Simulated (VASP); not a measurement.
# Os4Ru3 in VASP: further runs

Aim: see how the results for Os4Ru3 move with the level of theory and the settings. Levels: RPBE, revPBE, BLYP, PW91. Tasks: work function.

All numbers are computed with VASP 6.6.1; they aren't measurements. Logs are shortened: lines on timing, memory, paths and dates and some standing lists are left out, and cuts for length are marked.

## Step 1: The slab as given

The cell holds a slab with vacuum, 7 atoms: a = 2.727 Å, b = 2.727 Å, c = 27.901 Å, α = 90.00°, β = 90.00°, γ = 120.00°.

## Step 2: Work function, RPBE

The input, INCAR:

```
ALGO = Fast
DIPOL = 0.5 0.5 0.500
EDIFF = 1E-6
ENCUT = 520
GGA = RP
IDIPOL = 3
ISIF = 2
ISMEAR = -1
LASPH = True
LCHARG = True
LDIPOL = True
LELF = True
LREAL = False
LVACPOTAV = True
LVHAR = True
LWAVE = False
NELM = 60
PREC = Accurate
SIGMA = 0.05
```

The input, KPOINTS:

```
k-points
0
Gamma
  8 8 1
```

The input, POSCAR:

```
Os4Ru3
1.0
    2.7270104592      0.0000000000      0.0000000000
   -1.3635052296      2.3616603341      0.0000000000
    0.0000000000      0.0000000000     27.9009601800
Os Ru
4 3
Direct
    0.6666666700      0.3333333400      0.2688079533
    0.6666666700      0.3333333400      0.4229359844
    0.6666666700      0.3333333400      0.5770640156
    0.6666666700      0.3333333400      0.7311920467
    0.3333333300      0.6666666600      0.3458719688
    0.3333333300      0.6666666600      0.5000000000
    0.3333333300      0.6666666600      0.6541280312
```

Potentials or basis: VASP PAW PBE potentials, release 64 (Os, Ru_pv).

Command:

```
$ cat potpaw_PBE.64/Os/POTCAR potpaw_PBE.64/Ru_pv/POTCAR > POTCAR
$ mpirun -np 1 vasp_std > vasp.out
```

OUTCAR:

```text
EDIFF = 1E-6
   ENCUT = 520
   GGA = RP
   ISIF = 2
   ISMEAR = -1
   LASPH = True
   LREAL = False
   NELM = 60
   PREC = Accurate

 ion  position               nearest neighbor table
   1  0.667  0.333  0.269-   5 2.66   5 2.66   5 2.66
   2  0.667  0.333  0.423-   5 2.66   6 2.66   5 2.66   6 2.66   5 2.66   6 2.66
   3  0.667  0.333  0.577-   6 2.66   7 2.66   6 2.66   7 2.66   6 2.66   7 2.66
   4  0.667  0.333  0.731-   7 2.66   7 2.66   7 2.66
   5  0.333  0.667  0.346-   1 2.66   1 2.66   2 2.66   2 2.66   1 2.66   2 2.66
   6  0.333  0.667  0.500-   2 2.66   3 2.66   2 2.66   3 2.66   2 2.66   3 2.66
   7  0.333  0.667  0.654-   4 2.66   4 2.66   3 2.66   3 2.66   4 2.66   3 2.66

  LATTYP: Found a hexagonal cell.
 ALAT       =     2.7270104592
 C/A-ratio  =    10.2313359620

  Lattice vectors:

 A1 = (   2.7270104592,   0.0000000000,   0.0000000000)
 A2 = (  -1.3635052296,   2.3616603341,   0.0000000000)
 A3 = (   0.0000000000,   0.0000000000,  27.9009601800)

Analysis of symmetry for initial positions (statically):
=====================================================================
 Subroutine PRICEL returns:
 Original cell was already a primitive cell.

 Routine SETGRP: Setting up the symmetry group for a
 hexagonal supercell.

 Subroutine GETGRP returns: Found 12 space group operations
 (whereof 12 operations were pure point group operations)
 out of a pool of 24 trial point group operations.

The static configuration has the point symmetry D_3h.

Analysis of symmetry for dynamics (positions and initial velocities):
=====================================================================
 Subroutine PRICEL returns:
 Original cell was already a primitive cell.

 Routine SETGRP: Setting up the symmetry group for a
 hexagonal supercell.

 Subroutine GETGRP returns: Found 12 space group operations
 (whereof 12 operations were pure point group operations)
 out of a pool of 24 trial point group operations.

The dynamic configuration has the point symmetry D_3h.

 Subroutine INISYM returns: Found 12 space group operations
 (whereof 12 operations are pure point group operations),
 and found     1 'primitive' translations

----------------------------------------------------------------------------------------

                                     Primitive cell

  volume of cell :     179.6898

  direct lattice vectors                    reciprocal lattice vectors
     2.727010459  0.000000000  0.000000000     0.366701931  0.211715458  0.000000000
    -1.363505230  2.361660334  0.000000000     0.000000000  0.423430917  0.000000000
     0.000000000  0.000000000 27.900960180     0.000000000  0.000000000  0.035841060

  length of vectors
     2.727010459  2.727010459 27.900960180     0.423430917  0.423430917  0.035841060

  position of ions in fractional coordinates (direct lattice)
     0.666666670  0.333333340  0.268807953
     0.666666670  0.333333340  0.422935984
     0.666666670  0.333333340  0.577064016
     0.666666670  0.333333340  0.731192047
     0.333333330  0.666666660  0.345871969
     0.333333330  0.666666660  0.500000000
     0.333333330  0.666666660  0.654128031

  ion indices of the primitive-cell ions
   primitive index   ion index
                 1           1
                 2           2
                 3           3
                 4           4
                 5           5
                 6           6
                 7           7

----------------------------------------------------------------------------------------

 KPOINTS: k-points

Automatic generation of k-mesh.
 Grid dimensions read from file:
 generate k-points for:    8    8    1

 Generating k-lattice:

  Cartesian coordinates                     Fractional coordinates (reciprocal lattice)
     0.045837741  0.026464432  0.000000000     0.125000000 -0.000000000  0.000000000
     0.000000000  0.052928865  0.000000000     0.000000000  0.125000000  0.000000000
     0.000000000  0.000000000  0.035841060     0.000000000  0.000000000  1.000000000

  Length of vectors
     0.052928865  0.052928865  0.035841060

  Shift w.r.t. Gamma in fractional coordinates (k-lattice)
     0.000000000  0.000000000  0.000000000

 Subroutine IBZKPT returns following result:
 ===========================================

 Found     10 irreducible k-points:

 Following reciprocal coordinates:
            Coordinates               Weight
  0.000000  0.000000  0.000000      1.000000
  0.125000  0.000000  0.000000      6.000000
  0.250000  0.000000  0.000000      6.000000
  0.375000  0.000000  0.000000      6.000000
  0.500000  0.000000  0.000000      3.000000
  0.125000  0.125000  0.000000      6.000000
  0.250000  0.125000  0.000000     12.000000
  0.375000  0.125000  0.000000     12.000000
  0.250000  0.250000  0.000000      6.000000
  0.375000  0.250000  0.000000      6.000000
   k-points           NKPTS =     10   k-points in BZ     NKDIM =     10   number of bands    NBANDS=     44
   number of dos      NEDOS =    301   number of ions     NIONS =      7
   total plane-waves  NPLWV =  84000
   dimension x,y,z NGX =    20 NGY =   20 NGZ =  210
   dimension x,y,z NGXF=    40 NGYF=   40 NGZF=  420
   ions per type =               4   3
   NGX,Y,Z   is equivalent  to a cutoff of  12.19, 12.19, 12.51 a.u.
   NGXF,Y,Z  is equivalent  to a cutoff of  24.39, 24.39, 25.03 a.u.
 SYSTEM =  unknown system
   PREC   = accura    normal or accurate (medium, high low for compatibility)
   ISTART =      0    job   : 0-new  1-cont  2-samecut
   ICHARG =      2    charge: 1-file 2-atom 10-const
   ISPIN  =      1    spin polarized calculation?
   LNONCOLLINEAR =      F non collinear calculations
   LSORBIT =      F    spin-orbit coupling
   LASPH  =      T    aspherical Exc in radial PAW
   ENCUT  =  520.0 eV  38.22 Ry    6.18 a.u.   5.07  5.07 51.88*2*pi/ulx,y,z
   NELM   =     60;   NELMIN=  2; NELMDL= -5     # of ELM steps
   EDIFF  = 0.1E-05   stopping-criterion for ELM
   LREAL  =      F    real-space projection
   EDIFFG = 0.1E-04   stopping-criterion for IOM
   NSW    =      0    number of steps for IOM
   IBRION =     -1    ionic relax: 0-MD 1-quasi-New 2-CG
   NFREE  =      0    steps in history (QN), initial steepest desc. (CG)
   ISIF   =      2    stress and relaxation
   ISYM   =      2    0-nonsym 1-usesym 2-fastsym
   POTIM  = 0.5000    time-step for ionic-motion
   TEBEG  =    0.0;   TEEND  =   0.0 temperature during run
   PSTRESS=    0.0 pullay stress
   NELECT =      74.0000    total number of electrons
   NUPDOWN=      -1.0000    fix difference up-down
   EMIN   =  10.00;   EMAX   =-10.00  energy-range for DOS
   EFERMI =   0.00;   METHOD = LEGACY
   ISMEAR =    -1;   SIGMA  =   0.05  broadening in eV -4-tet -1-fermi 0-gaus
   EFERMI_NEDOS =   21; number of points for ismear=-14 and -15
   IALGO  =     68    algorithm
   IMIX   =      4    mixing-type and parameters
     AMIX     =   0.40;   BMIX     =  1.00
     AMIX_MAG =   1.60;   BMIX_MAG =  1.00
  volume/ion in A,a.u.               =      25.67       173.23
  Fermi-wavevector in a.u.,A,eV,Ry     =   1.217992  2.301670 20.184289  1.483503
  Thomas-Fermi vector in A             =   2.353293
   LORBIT       =      0    0 simple, 1 ext, 2 COOP (PROOUT), +10 PAW based schemes
   GGA     = RP    functional components
   LHFCALC =     F    Hartree Fock is set to
   AEXX    =    0.0000 exact exchange contribution
   IVDW    =     0    specifies the selected vdW correction
   LEPSILON=     F    determine dielectric tensor
   LRPA    =     F    only Hartree local field effects (RPA)
 non-spin polarized calculation
 RMM-DIIS sequential band-by-band and
  energy-cutoff  :      520.00
  volume of cell :      179.69
 maximum number of plane-waves:      4877
   NGX = 11   NGY = 11   NGZ =103

 number of electron      74.0000006 magnetization

 dipolmoment           0.000000      0.000000      0.000000 electrons x Angstroem

 Free energy of the ion-electron system (eV)
  ---------------------------------------------------
  ext. energy  EPLUGINS =         0.00000000
  ---------------------------------------------------
  free energy    TOTEN  =       -65.98639476 eV

  energy without entropy =      -65.92322101  energy(sigma->0) =      -65.95480788

 E-fermi :   3.4540     XC(G=0):  -8.3296

 val. band max:        3.4495156426   @ k =   0.3750   0.1250   0.0000
 cond. band min:       3.4591531181   @ k =   0.1250   0.0000   0.0000
 fundamental gap:      0.0096374755
 Fermi energy:         3.4540143797

 k-point     1 :       0.0000    0.0000    0.0000
  band No.  band energies     occupation
      1     -39.8318      2.00000
      2     -39.8309      2.00000
      3     -39.7434      2.00000
      4     -39.3752      2.00000
      5     -39.3752      2.00000
      6     -39.3752      2.00000
[... 36 lines left out ...]
     43       3.7279      0.00832
     44       4.2045      0.00000

 k-point     2 :       0.1250    0.0000    0.0000
  band No.  band energies     occupation
      1     -39.8174      2.00000
      2     -39.8168      2.00000
      3     -39.7295      2.00000
      4     -39.4776      2.00000
      5     -39.4776      2.00000
      6     -39.3993      2.00000
[... 36 lines left out ...]
     43       3.4592      0.94866
     44       3.7456      0.00585

 k-point     3 :       0.2500    0.0000    0.0000
  band No.  band energies     occupation
      1     -39.7829      2.00000
      2     -39.7828      2.00000
      3     -39.7209      2.00000
      4     -39.7205      2.00000
      5     -39.6953      2.00000
      6     -39.6310      2.00000
[... 318 lines left out ...]
     43       5.4490      0.00000
     44       5.5872      0.00000

 k-point    10 :       0.3750    0.2500    0.0000
  band No.  band energies     occupation
      1     -39.9332      2.00000
      2     -39.9332      2.00000
      3     -39.8442      2.00000
      4     -39.7519      2.00000
      5     -39.7519      2.00000
      6     -39.7244      2.00000
[... 36 lines left out ...]
     43       5.1623      0.00000
     44       5.2437      0.00000

------------------------ aborting loop because EDIFF is reached ----------------------------------------

  FORCE on cell =-STRESS in cart. coord.  units (eV):
  Direction    XX          YY          ZZ          XY          YZ          ZX
  --------------------------------------------------------------------------------------
  -------------------------------------------------------------------------------------
  Total       -0.2076520     -0.2076520      1.5096745      0.0000000      0.0000000      0.0000000
  in kB       -1.8514979     -1.8514979     13.4607887      0.0000000      0.0000000      0.0000000
  external PRESSURE =       3.2525976 kB  Pullay stress =       0.0000000 kB

 VOLUME and BASIS-vectors are now :
 -----------------------------------------------------------------------------
  energy-cutoff  :      520.00
  volume of cell :      179.69
      direct lattice vectors                 reciprocal lattice vectors
     2.727010459  0.000000000  0.000000000     0.366701931  0.211715458  0.000000000
    -1.363505230  2.361660334  0.000000000     0.000000000  0.423430917  0.000000000
     0.000000000  0.000000000 27.900960180     0.000000000  0.000000000  0.035841060

 POSITION                                       TOTAL-FORCE (eV/Angst)
 -----------------------------------------------------------------------------------
      1.36351      0.78722      7.50000        -0.000000     -0.000000      0.463884
      1.36351      0.78722     11.80032        -0.000000      0.000000     -0.152088
      1.36351      0.78722     16.10064        -0.000000      0.000000      0.152088
      1.36351      0.78722     20.40096        -0.000000     -0.000000     -0.463884
      0.00000      1.57444      9.65016         0.000000     -0.000000     -0.806341
      0.00000      1.57444     13.95048         0.000000     -0.000000      0.000000
      0.00000      1.57444     18.25080         0.000000      0.000000      0.806341
 -----------------------------------------------------------------------------------
    total drift:                               -0.000000      0.000041     -0.000000

  FREE ENERGIE OF THE ION-ELECTRON SYSTEM (eV)
  ---------------------------------------------------
  free  energy   TOTEN  =       -65.9863947562 eV

  energy  without entropy=      -65.9232210083  energy(sigma->0) =      -65.95480788

 vacuum level on the upper side and lower side of the slab         8.713         8.713
```

Wall time 1.9 min (1 thread of AMD EPYC 9R45 (Zen 5), shared host); peak memory 0.28 GiB.

What came out:

| Property | Result |
| --- | --- |
| Free energy | -65.9864 eV |
| Largest force | 0.806 eV/Å |
| Band gap on the k mesh | none (metal or under the smearing width) |
| Work function of the upper face | 5.26 eV |
| Work function of the lower face | 5.26 eV |

Forces in eV/Å, atoms in the order of the input:
```
Os   0.000  0.000  0.464
Os   0.000  0.000 -0.152
Os   0.000  0.000  0.152
Os   0.000  0.000 -0.464
Ru   0.000  0.000 -0.806
Ru   0.000  0.000  0.000
Ru   0.000  0.000  0.806
```

Caveat: the PAW data sets were made with another functional, which shifts forces and pressure a little. The run has no spin-orbit coupling, so splittings on Os are missing.

(Continued in part 2 of 3.)
